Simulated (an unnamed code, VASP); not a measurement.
## One calculation of SrClO, two programs

The input INCAR:

```
PREC = Accurate ; ENCUT = 520
EDIFF = 1E-7 ; ISMEAR = -1
SIGMA = 0.05 ; LREAL = F
LASPH = T ; NELM = 60
ALGO = Normal ; ISIF = 2
LWAVE = F ; LCHARG = F
GGA = PE ; NBANDS = 32
```

Contents of KPOINTS:

```
regular mesh
0
Gamma
  7 7 3
```

File POSCAR:

```
SrClO
1.0
    4.2724203223      0.0000000000      0.0000000000
   -2.1362101612      3.7000245348      0.0000000000
    0.0000000000      0.0000000000      9.6507370000
Sr Cl O
2 2 2
Direct
    0.6492140000      0.3177190000      0.4358160000
    0.3337800000      0.6715020000      0.9362310000
    0.6687400000      0.3292960000      0.7447010000
    0.3311410000      0.6714230000      0.2478610000
   -0.0094030000     -0.0059500000      0.9821650000
   -0.0018170000      0.0000600000      0.4846900000
```

Contents of input.yaml:

```yaml
crystal:
  lattice:
    - [4.2724203223, 0.0, 0.0]
    - [-2.1362101612, 3.7000245348, 0.0]
    - [0.0, 0.0, 9.650737]
  atoms:
    - { symbol: Sr, position: [0.649214, 0.317719, 0.435816] }
    - { symbol: Sr, position: [0.33378, 0.671502, 0.936231] }
    - { symbol: Cl, position: [0.66874, 0.329296, 0.744701] }
    - { symbol: Cl, position: [0.331141, 0.671423, 0.247861] }
    - { symbol: O, position: [-0.009403, -0.00595, 0.982165] }
    - { symbol: O, position: [-0.001817, 6.0e-05, 0.48469] }
hamiltonian:
  xc: pbe
  pseudopotentials: { kind: paw }
kpoints:
  mp_grid: { grid: [7, 7, 3] }
scf:
  occupations: { method: fermi_dirac, width: 0.05 }
output:
  forces: true
  stress: true
  eigenvalues: true
  write_density: true
  write_potential: true
  elf: true
  volumetric_format: npy
```

Change from the starting cell: atoms moved at random, drawn with an rms of 0.05 Å.

Alike in both runs: task single point; functional PBE; k mesh 7 × 7 × 3; occupations fermi-dirac, width 0.05 eV; no spin polarisation.

|  | VASP | unnamed code |
| --- | --- | --- |
| version | VASP 6.6.1 | unnamed code |
| potentials or method | VASP PAW PBE potentials, release 64 (Sr_sv, Cl, O) | unnamed-code PAW |
| plane-wave cutoff (eV) | 520 | 420 |
| valence electrons in the cell | 46 | 46 |

VASP gave:

| Property | Result |
| --- | --- |
| gap on the k mesh at the Fermi level (eV) | none |
| pressure (GPa) | -1.0 |
| largest component of the traceless stress (GPa) | 0.93 |
| rms of the force components (eV/Å) | 0.115 |

**Question.** Estimate the unnamed code's values.

**Answer.** gap on the k mesh at the Fermi level (eV): none; pressure (GPa): -1.2; largest component of the traceless stress (GPa): 1.03; rms of the force components (eV/Å): 0.114.

Atom by atom the forces differ by 0.009 eV/Å (rms over components). A gap of «none» marks a metal or a gap that the smearing closes.

Cost of the runs:

- unnamed code: 41 s of wall time on 2 threads of an Intel Xeon at 2.5 GHz (Skylake/Cascade Lake), started by `dft run input.yaml --threads 2 --pin off --max-ram 5120MiB --backend cpu --events-out ev --progress --plain --runs-dir out`.

Each time is that of a single run on a shared host, so it is rough. A run may also have computed things that aren't shown. The unnamed code was a development build.
